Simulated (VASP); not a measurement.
# SiC (Moissanite 3C) (F-43m) in VASP: notebook

The runs below take SiC (Moissanite 3C) through rpa energy, with PBE.

All numbers are computed with VASP 6.6.1; they aren't measurements. Logs are shortened: lines on timing, memory, paths and dates and some standing lists are left out, and cuts for length are marked.

## Step 1: The structure

It takes space group F-43m (No. 216, cubic). Conventional cell: a = 4.358 Å, b = 4.358 Å, c = 4.358 Å, α = 90.00°, β = 90.00°, γ = 90.00°. Si (site symmetry -43m) is surrounded by 4 C at 1.89 Å. C (site symmetry -43m) has 4 Si at 1.89 Å as nearest neighbours.

## Step 2: Rpa energy, PBE

POSCAR

```
SiC
1.0
    0.0000000000      2.1790000000      2.1790000000
    2.1790000000      0.0000000000      2.1790000000
    2.1790000000      2.1790000000      0.0000000000
Si C
1 1
Direct
    0.0000000000      0.0000000000      0.0000000000
    0.7500000000      0.7500000000      0.7500000000
```

INCAR.step1

```
ISMEAR = 0 ; SIGMA = 0.05
EDIFF = 1E-8 ; PREC = Accurate
LASPH = True ; LREAL = False
LCHARG = False ; ENCUT = 450
GGA = PE ; LWAVE = True
ALGO = Normal
```

INCAR.step2

```
ISMEAR = 0 ; SIGMA = 0.05
EDIFF = 1E-8 ; PREC = Accurate
LASPH = True ; LREAL = False
LCHARG = False ; ENCUT = 450
GGA = PE ; ALGO = Eigenval
NELM = 1 ; LWAVE = False
PRECFOCK = Fast ; LHFCALC = True
AEXX = 1.0 ; ALDAC = 0.0
AGGAC = 0.0 ; HFRCUT = -1
```

INCAR.step3

```
ISMEAR = 0 ; SIGMA = 0.05
EDIFF = 1E-8 ; PREC = Accurate
LASPH = True ; LREAL = False
LCHARG = False ; ENCUT = 450
GGA = PE ; ALGO = Exact
NELM = 1 ; NBANDS = 459
LWAVE = True ; LOPTICS = True
```

INCAR.step4

```
ISMEAR = 0 ; SIGMA = 0.05
EDIFF = 1E-8 ; PREC = Accurate
LASPH = True ; LREAL = False
LCHARG = False ; ENCUT = 450
GGA = PE ; ALGO = ACFDT
NOMEGA = 12 ; NBANDS = 460
LWAVE = False ; PRECFOCK = Fast
ENCUTGW = 300 ; ENCUTGWSOFT = 300
```

KPOINTS

```
k-points
0
Gamma
  3 3 3
```

Potentials or basis: VASP PAW PBE potentials, release 64 (Si_GW, C_GW).

On the command line:

```sh
$ cat potpaw_PBE.64/Si_GW/POTCAR potpaw_PBE.64/C_GW/POTCAR > POTCAR
$ cp INCAR.step1 INCAR
$ mpirun -np 4 vasp_std > vasp.out
$ cp INCAR.step2 INCAR
$ mpirun -np 4 vasp_std > vasp.out
$ cp INCAR.step3 INCAR
$ mpirun -np 4 vasp_std > vasp.out
$ cp INCAR.step4 INCAR
$ mpirun -np 4 vasp_std > vasp.out
```

OUTCAR:

```text
ISMEAR = 0
   EDIFF = 1E-8
   PREC = Accurate
   LASPH = True
   LREAL = False
   ENCUT = 450
   GGA = PE

   NOMEGA = 12
   PRECFOCK = Fast

   ENCUTGW = 300
   ENCUTGWSOFT = 300

 ion  position               nearest neighbor table
   1  0.000  0.000  0.000-   2 1.89   2 1.89   2 1.89   2 1.89
   2  0.750  0.750  0.750-   1 1.89   1 1.89   1 1.89   1 1.89

  LATTYP: Found a face centered cubic cell.
 ALAT       =     4.3580000000

  Lattice vectors:

 A1 = (   0.0000000000,   2.1790000000,   2.1790000000)
 A2 = (   2.1790000000,   0.0000000000,   2.1790000000)
 A3 = (   2.1790000000,   2.1790000000,   0.0000000000)

Analysis of symmetry for initial positions (statically):
=====================================================================
 Subroutine PRICEL returns:
 Original cell was already a primitive cell.

 Routine SETGRP: Setting up the symmetry group for a
 face centered cubic supercell.

 Subroutine GETGRP returns: Found 24 space group operations
 (whereof 24 operations were pure point group operations)
 out of a pool of 48 trial point group operations.

The static configuration has the point symmetry T_d .

Analysis of symmetry for dynamics (positions and initial velocities):
=====================================================================
 Subroutine PRICEL returns:
 Original cell was already a primitive cell.

 Routine SETGRP: Setting up the symmetry group for a
 face centered cubic supercell.

 Subroutine GETGRP returns: Found 24 space group operations
 (whereof 24 operations were pure point group operations)
 out of a pool of 48 trial point group operations.

The dynamic configuration has the point symmetry T_d .

 Subroutine INISYM returns: Found 24 space group operations
 (whereof 24 operations are pure point group operations),
 and found     1 'primitive' translations

----------------------------------------------------------------------------------------

                                     Primitive cell

  volume of cell :      20.6920

  direct lattice vectors                    reciprocal lattice vectors
     0.000000000  2.179000000  2.179000000    -0.229463056  0.229463056  0.229463056
     2.179000000  0.000000000  2.179000000     0.229463056 -0.229463056  0.229463056
     2.179000000  2.179000000  0.000000000     0.229463056  0.229463056 -0.229463056

  length of vectors
     3.081571352  3.081571352  3.081571352     0.397441672  0.397441672  0.397441672

  position of ions in fractional coordinates (direct lattice)
     0.000000000  0.000000000  0.000000000
     0.750000000  0.750000000  0.750000000

  ion indices of the primitive-cell ions
   primitive index   ion index
                 1           1
                 2           2

----------------------------------------------------------------------------------------

 KPOINTS: k-points

Automatic generation of k-mesh.
 Grid dimensions read from file:
 generate k-points for:    3    3    3

 Generating k-lattice:

  Cartesian coordinates                     Fractional coordinates (reciprocal lattice)
    -0.076487685  0.076487685  0.076487685     0.333333333  0.000000000  0.000000000
     0.076487685 -0.076487685  0.076487685     0.000000000  0.333333333  0.000000000
     0.076487685  0.076487685 -0.076487685     0.000000000  0.000000000  0.333333333

  Length of vectors
     0.132480557  0.132480557  0.132480557

  Shift w.r.t. Gamma in fractional coordinates (k-lattice)
     0.000000000  0.000000000  0.000000000

 Subroutine IBZKPT returns following result:
 ===========================================

 Found      4 irreducible k-points:

 Following reciprocal coordinates:
            Coordinates               Weight
  0.000000  0.000000  0.000000      1.000000
  0.333333  0.000000  0.000000      8.000000
  0.333333  0.333333  0.000000      6.000000
 -0.333333  0.333333  0.000000     12.000000
   k-points           NKPTS =      4   k-points in BZ     NKDIM =     27   number of bands    NBANDS=    460
   number of dos      NEDOS =    301   number of ions     NIONS =      2
   total plane-waves  NPLWV =  13824
   dimension x,y,z NGX =    24 NGY =   24 NGZ =   24
   dimension x,y,z NGXF=    48 NGYF=   48 NGZF=   48
   ions per type =               1   1
   NGX,Y,Z   is equivalent  to a cutoff of  12.95, 12.95, 12.95 a.u.
   NGXF,Y,Z  is equivalent  to a cutoff of  25.90, 25.90, 25.90 a.u.
 SYSTEM =  unknown system
   PREC   = accura    normal or accurate (medium, high low for compatibility)
   ISTART =      1    job   : 0-new  1-cont  2-samecut
   ICHARG =      0    charge: 1-file 2-atom 10-const
   ISPIN  =      1    spin polarized calculation?
   LNONCOLLINEAR =      F non collinear calculations
   LSORBIT =      F    spin-orbit coupling
   LASPH  =      T    aspherical Exc in radial PAW
   ENCUT  =  450.0 eV  33.07 Ry    5.75 a.u.   5.33  5.33  5.33*2*pi/ulx,y,z
   NELM   =     60;   NELMIN=  2; NELMDL=  0     # of ELM steps
   EDIFF  = 0.1E-07   stopping-criterion for ELM
   LREAL  =      F    real-space projection
   EDIFFG = 0.1E-06   stopping-criterion for IOM
   NSW    =      0    number of steps for IOM
   IBRION =     -1    ionic relax: 0-MD 1-quasi-New 2-CG
   NFREE  =      0    steps in history (QN), initial steepest desc. (CG)
   ISIF   =      0    stress and relaxation
   ISYM   =      3    0-nonsym 1-usesym 2-fastsym
   POTIM  = 0.5000    time-step for ionic-motion
   TEBEG  =    0.0;   TEEND  =   0.0 temperature during run

   SCALEE = 1.0000    scale energy and forces
   PSTRESS=    0.0 pullay stress
   NELECT =       8.0000    total number of electrons
   NUPDOWN=      -1.0000    fix difference up-down
   EMIN   =  10.00;   EMAX   =-10.00  energy-range for DOS
   EFERMI =   0.00;   METHOD = LEGACY
   ISMEAR =     0;   SIGMA  =   0.05  broadening in eV -4-tet -1-fermi 0-gaus
   EFERMI_NEDOS =   21; number of points for ismear=-14 and -15
   IALGO  =     38    algorithm
   IMIX   =      4    mixing-type and parameters
     AMIX     =   0.40;   BMIX     =  1.00
     AMIX_MAG =   1.60;   BMIX_MAG =  1.00
  volume/ion in A,a.u.               =      10.35        69.82
  Fermi-wavevector in a.u.,A,eV,Ry     =   1.192626  2.253736 19.352338  1.422357
  Thomas-Fermi vector in A             =   2.328660
   LORBIT       =      0    0 simple, 1 ext, 2 COOP (PROOUT), +10 PAW based schemes
   GGA     = PE    functional components
   LHFCALC =     T    Hartree Fock is set to
   PRECFOCK=fast      Normal, Fast or Accurate (Low or Medium for compatibility)
   ENCUT4O =  -1.0   cutoff for four orbital integrals eV
   NKREDX  =     1    reduce k-point grid by
   NKREDY  =     1    reduce k-point grid by
   NKREDZ  =     1    reduce k-point grid by
   AEXX    =    1.0000 exact exchange contribution
   HFSCREEN=    0.0000 screening length (either q_TF or 0.3 A-1)
   HFSCREENC=   0.0000 screening length for correlation (either q_TF or 0.3 A-1)
   ENCUTFOCK=  -1.0 apply spherical cutoff to Coloumb kernel
   IVDW    =     0    specifies the selected vdW correction
   LEPSILON=     F    determine dielectric tensor
   LRPA    =     F    only Hartree local field effects (RPA)

   CSHIFT  =0.1000    complex shift for real part using Kramers Kronig

   OMEGAMAX=  -1.0    maximum frequency

   LFXC                =     F    include DFT xc kernel in TD-HF and W

   LADDER              =     F    particle hole ladder diagrams for BSE/TD-HF and W (Nano-quanta)
   LRPAFORCE           =     F    calculate RPA forces

   LHARTREE            =     T    include Hartree terms (bubbles-RPA) in BSE/TD-HF

   IBSE                =     2    BSE modus: 0 exact, 1 time-evolution (store matrix), 10 time-evolution (implicit)

   KPOINT              =    -1   0   0   0    k-point index at which BSE equation is solved (and G at which response is eval.)

   LTRIPLET            =     F    triplet instead of singlet excitation (BSE only)

   ENCUTGW             = 300.0    cutoff for response function in eV
   ENCUTGWSOFT         = 300.0    soft cutoff for Coulomb kernel in GW response function in eV
   ENCUTLF             =  -1.0    cutoff for local field effects

   SCISSOR             =   0.0    scissor correction

   NOMEGA              =    12    number of frequencies

   NBANDSO             =    -1    number of bands for electron-hole treatment (occupied)

   NBANDSV             =    -1    number of bands for electron-hole treatment (virtual)
   NELMGW              =     1    number of iterations in solving QP/BSE equation
   NELMHF              =     1    number of iterations in the inner HF iteration

   ANTIRES             =     0    antiresonant part (0) no TDA (1) w=0 exact (2) accurate

   OMEGAMAX            = -30.0    maximum frequency

   CSHIFT              =  -0.1    complex shift used in evaluation of response functions

   LSPECTRAL           =     F    use spectral functions
   NKREDLFX            =     1    NKREDLFY  =   1   NKREDLFZ  =   1
 non-spin polarized calculation
 Gauss-broadening in eV      SIGMA  =   0.05
  energy-cutoff  :      450.00
  volume of cell :       20.69
 maximum number of plane-waves:       459
 NGX is ok and might be reduce to    24
  NGX = 12; NGY = 12; NGZ = 12
   NGX = 11   NGY = 11   NGZ = 11

   NOMEGA  =    12    number of frequencies

   OMEGAMAX=  19.80   maximum frequency

   CSHIFT  =  0.000   complex shift used in evaluation of response functions
 maximum number of plane-waves:       259

 HEAD OF MICROSCOPIC DIELECTRIC TENSOR (INDEPENDENT PARTICLE)
 -------------------------------------
 w=     0.000     0.567
        12.3014    0.0000     -0.0000    0.0000      0.0000    0.0000
        -0.0000    0.0000     12.3014    0.0000      0.0000    0.0000
         0.0000    0.0000      0.0000    0.0000     12.3014    0.0000

      cutoff energy     smooth cutoff   RPA   correlation   Hartree contr. to MP2
---------------------------------------------------------------------------------
            300.000           300.000      -12.8229449771      -21.0448793338
            285.714           285.714      -12.7984439787      -21.0194438605
            272.109           272.109      -12.7703036523      -20.9900763699
            259.151           259.151      -12.7246281342      -20.9422773648
            246.811           246.811      -12.7011130982      -20.9175514205
            235.058           235.058      -12.6642858644      -20.8788924964
            223.865           223.865      -12.6204302505      -20.8325447632
            213.204           213.204      -12.5548655997      -20.7629880453
  linear regression
  converged value                          -13.2174114793      -21.4599123048
```

It took 19 s on 4 MPI ranks of AMD EPYC 9R45 (Zen 5), shared host; peak memory 0.12 GiB.

What came out:

* RPA correlation energy: -6.609 eV/atom
* RPA total energy per cell: -37.983 eV
* RPA correlation energy per cell: -13.217 eV

Caveat: the k mesh is coarse (spacing up to 0.83 Å⁻¹), so the values aren't converged.

## Step 3: Rpa energy, PBE

POSCAR is that of step 2.

INCAR.step1 is that of step 2.

INCAR.step2 is that of step 2.

INCAR.step3 is that of step 2.

Changes to INCAR.step4 since step 2:

```diff
@@ -7,2 +7,2 @@
 LWAVE = False ; PRECFOCK = Fast
-ENCUTGW = 300 ; ENCUTGWSOFT = 300
+ENCUTGW = 225
```

KPOINTS is that of step 2.

Potentials or basis: VASP PAW PBE potentials, release 64 (Si_GW, C_GW).

On the command line:

```sh
$ cat potpaw_PBE.64/Si_GW/POTCAR potpaw_PBE.64/C_GW/POTCAR > POTCAR
$ cp INCAR.step1 INCAR
$ mpirun -np 4 vasp_std > vasp.out
$ cp INCAR.step2 INCAR
$ mpirun -np 4 vasp_std > vasp.out
$ cp INCAR.step3 INCAR
$ mpirun -np 4 vasp_std > vasp.out
$ cp INCAR.step4 INCAR
$ mpirun -np 4 vasp_std > vasp.out
```

OUTCAR:

```text
ISMEAR = 0
   EDIFF = 1E-8
   PREC = Accurate
   LASPH = True
   LREAL = False
   ENCUT = 450
   GGA = PE

   NOMEGA = 12
   PRECFOCK = Fast

   ENCUTGW = 225

 ion  position               nearest neighbor table
   1  0.000  0.000  0.000-   2 1.89   2 1.89   2 1.89   2 1.89
   2  0.750  0.750  0.750-   1 1.89   1 1.89   1 1.89   1 1.89

  LATTYP: Found a face centered cubic cell.
 ALAT       =     4.3580000000

  Lattice vectors:

 A1 = (   0.0000000000,   2.1790000000,   2.1790000000)
 A2 = (   2.1790000000,   0.0000000000,   2.1790000000)
 A3 = (   2.1790000000,   2.1790000000,   0.0000000000)

Analysis of symmetry for initial positions (statically):
=====================================================================
 Subroutine PRICEL returns:
 Original cell was already a primitive cell.

 Routine SETGRP: Setting up the symmetry group for a
 face centered cubic supercell.

 Subroutine GETGRP returns: Found 24 space group operations
 (whereof 24 operations were pure point group operations)
 out of a pool of 48 trial point group operations.

The static configuration has the point symmetry T_d .

Analysis of symmetry for dynamics (positions and initial velocities):
=====================================================================
 Subroutine PRICEL returns:
 Original cell was already a primitive cell.

 Routine SETGRP: Setting up the symmetry group for a
 face centered cubic supercell.

 Subroutine GETGRP returns: Found 24 space group operations
 (whereof 24 operations were pure point group operations)
 out of a pool of 48 trial point group operations.

The dynamic configuration has the point symmetry T_d .

 Subroutine INISYM returns: Found 24 space group operations
 (whereof 24 operations are pure point group operations),
 and found     1 'primitive' translations

[... 94 lines left out ...]
     AMIX     =   0.40;   BMIX     =  1.00
     AMIX_MAG =   1.60;   BMIX_MAG =  1.00
  volume/ion in A,a.u.               =      10.35        69.82
  Fermi-wavevector in a.u.,A,eV,Ry     =   1.192626  2.253736 19.352338  1.422357
  Thomas-Fermi vector in A             =   2.328660
   LORBIT       =      0    0 simple, 1 ext, 2 COOP (PROOUT), +10 PAW based schemes
   GGA     = PE    functional components
   LHFCALC =     T    Hartree Fock is set to
   PRECFOCK=fast      Normal, Fast or Accurate (Low or Medium for compatibility)
   ENCUT4O =  -1.0   cutoff for four orbital integrals eV
   NKREDX  =     1    reduce k-point grid by
   NKREDY  =     1    reduce k-point grid by
   NKREDZ  =     1    reduce k-point grid by
   AEXX    =    1.0000 exact exchange contribution
   HFSCREEN=    0.0000 screening length (either q_TF or 0.3 A-1)
   HFSCREENC=   0.0000 screening length for correlation (either q_TF or 0.3 A-1)
   ENCUTFOCK=  -1.0 apply spherical cutoff to Coloumb kernel
   IVDW    =     0    specifies the selected vdW correction
   LEPSILON=     F    determine dielectric tensor
   LRPA    =     F    only Hartree local field effects (RPA)

   CSHIFT  =0.1000    complex shift for real part using Kramers Kronig

   OMEGAMAX=  -1.0    maximum frequency

   LFXC                =     F    include DFT xc kernel in TD-HF and W

   LADDER              =     F    particle hole ladder diagrams for BSE/TD-HF and W (Nano-quanta)
   LRPAFORCE           =     F    calculate RPA forces

   LHARTREE            =     T    include Hartree terms (bubbles-RPA) in BSE/TD-HF

   IBSE                =     2    BSE modus: 0 exact, 1 time-evolution (store matrix), 10 time-evolution (implicit)

   KPOINT              =    -1   0   0   0    k-point index at which BSE equation is solved (and G at which response is eval.)

   LTRIPLET            =     F    triplet instead of singlet excitation (BSE only)

   ENCUTGW             = 225.0    cutoff for response function in eV
   ENCUTGWSOFT         = 180.0    soft cutoff for Coulomb kernel in GW response function in eV
   ENCUTLF             =  -1.0    cutoff for local field effects

   SCISSOR             =   0.0    scissor correction

   NOMEGA              =    12    number of frequencies

   NBANDSO             =    -1    number of bands for electron-hole treatment (occupied)

   NBANDSV             =    -1    number of bands for electron-hole treatment (virtual)
   NELMGW              =     1    number of iterations in solving QP/BSE equation
   NELMHF              =     1    number of iterations in the inner HF iteration

   ANTIRES             =     0    antiresonant part (0) no TDA (1) w=0 exact (2) accurate

   OMEGAMAX            = -30.0    maximum frequency

   CSHIFT              =  -0.1    complex shift used in evaluation of response functions

   LSPECTRAL           =     F    use spectral functions
   NKREDLFX            =     1    NKREDLFY  =   1   NKREDLFZ  =   1
 non-spin polarized calculation
 Gauss-broadening in eV      SIGMA  =   0.05
  energy-cutoff  :      450.00
  volume of cell :       20.69
 maximum number of plane-waves:       459
 NGX is ok and might be reduce to    24
  NGX = 12; NGY = 12; NGZ = 12
   NGX = 11   NGY = 11   NGZ = 11

   NOMEGA  =    12    number of frequencies

   OMEGAMAX=  19.80   maximum frequency

   CSHIFT  =  0.000   complex shift used in evaluation of response functions
 maximum number of plane-waves:       169

 HEAD OF MICROSCOPIC DIELECTRIC TENSOR (INDEPENDENT PARTICLE)
 -------------------------------------
 w=     0.000     0.567
        12.3014    0.0000     -0.0000    0.0000      0.0000    0.0000
        -0.0000    0.0000     12.3014    0.0000      0.0000    0.0000
         0.0000    0.0000      0.0000    0.0000     12.3014    0.0000

      cutoff energy     smooth cutoff   RPA   correlation   Hartree contr. to MP2
---------------------------------------------------------------------------------
            225.000           180.000      -12.5054793454      -20.7105726566
            214.286           171.429      -12.4515816092      -20.6527065893
            204.082           163.265      -12.3900819685      -20.5862852004
            194.363           155.491      -12.3295051220      -20.5204058067
            185.108           148.086      -12.2659605280      -20.4507197436
            176.293           141.035      -12.1925697878      -20.3695994061
            167.899           134.319      -12.1113399064      -20.2790852567
            159.903           127.923      -12.0281328636      -20.1853907004
  linear regression
  converged value                          -13.2168363685      -21.4949721681
```

OUTCAR.step2:

```text
ISMEAR = 0
   EDIFF = 1E-8
   PREC = Accurate
   LASPH = True
   LREAL = False
[... 255 lines left out ...]
      0.00000      0.00000      0.00000         0.000000      0.000000      0.000000
      3.26850      3.26850      3.26850        -0.000000     -0.000000     -0.000000
 -----------------------------------------------------------------------------------
    total drift:                               -0.000001      0.000000     -0.000000

  FREE ENERGIE OF THE ION-ELECTRON SYSTEM (eV)
  ---------------------------------------------------
  free  energy   TOTEN  =       -24.7651535392 eV

  energy  without entropy=      -24.7651535392  energy(sigma->0) =      -24.76515354
```

Run time: 14 s. Hardware: 4 MPI ranks of AMD EPYC 9R45 (Zen 5), shared host; peak memory 0.11 GiB.

Results:

* RPA correlation energy: -6.608 eV/atom
* RPA total energy per cell: -37.982 eV
* RPA correlation energy per cell: -13.217 eV

Caveat: the k mesh is coarse (spacing up to 0.83 Å⁻¹), so the values aren't converged.
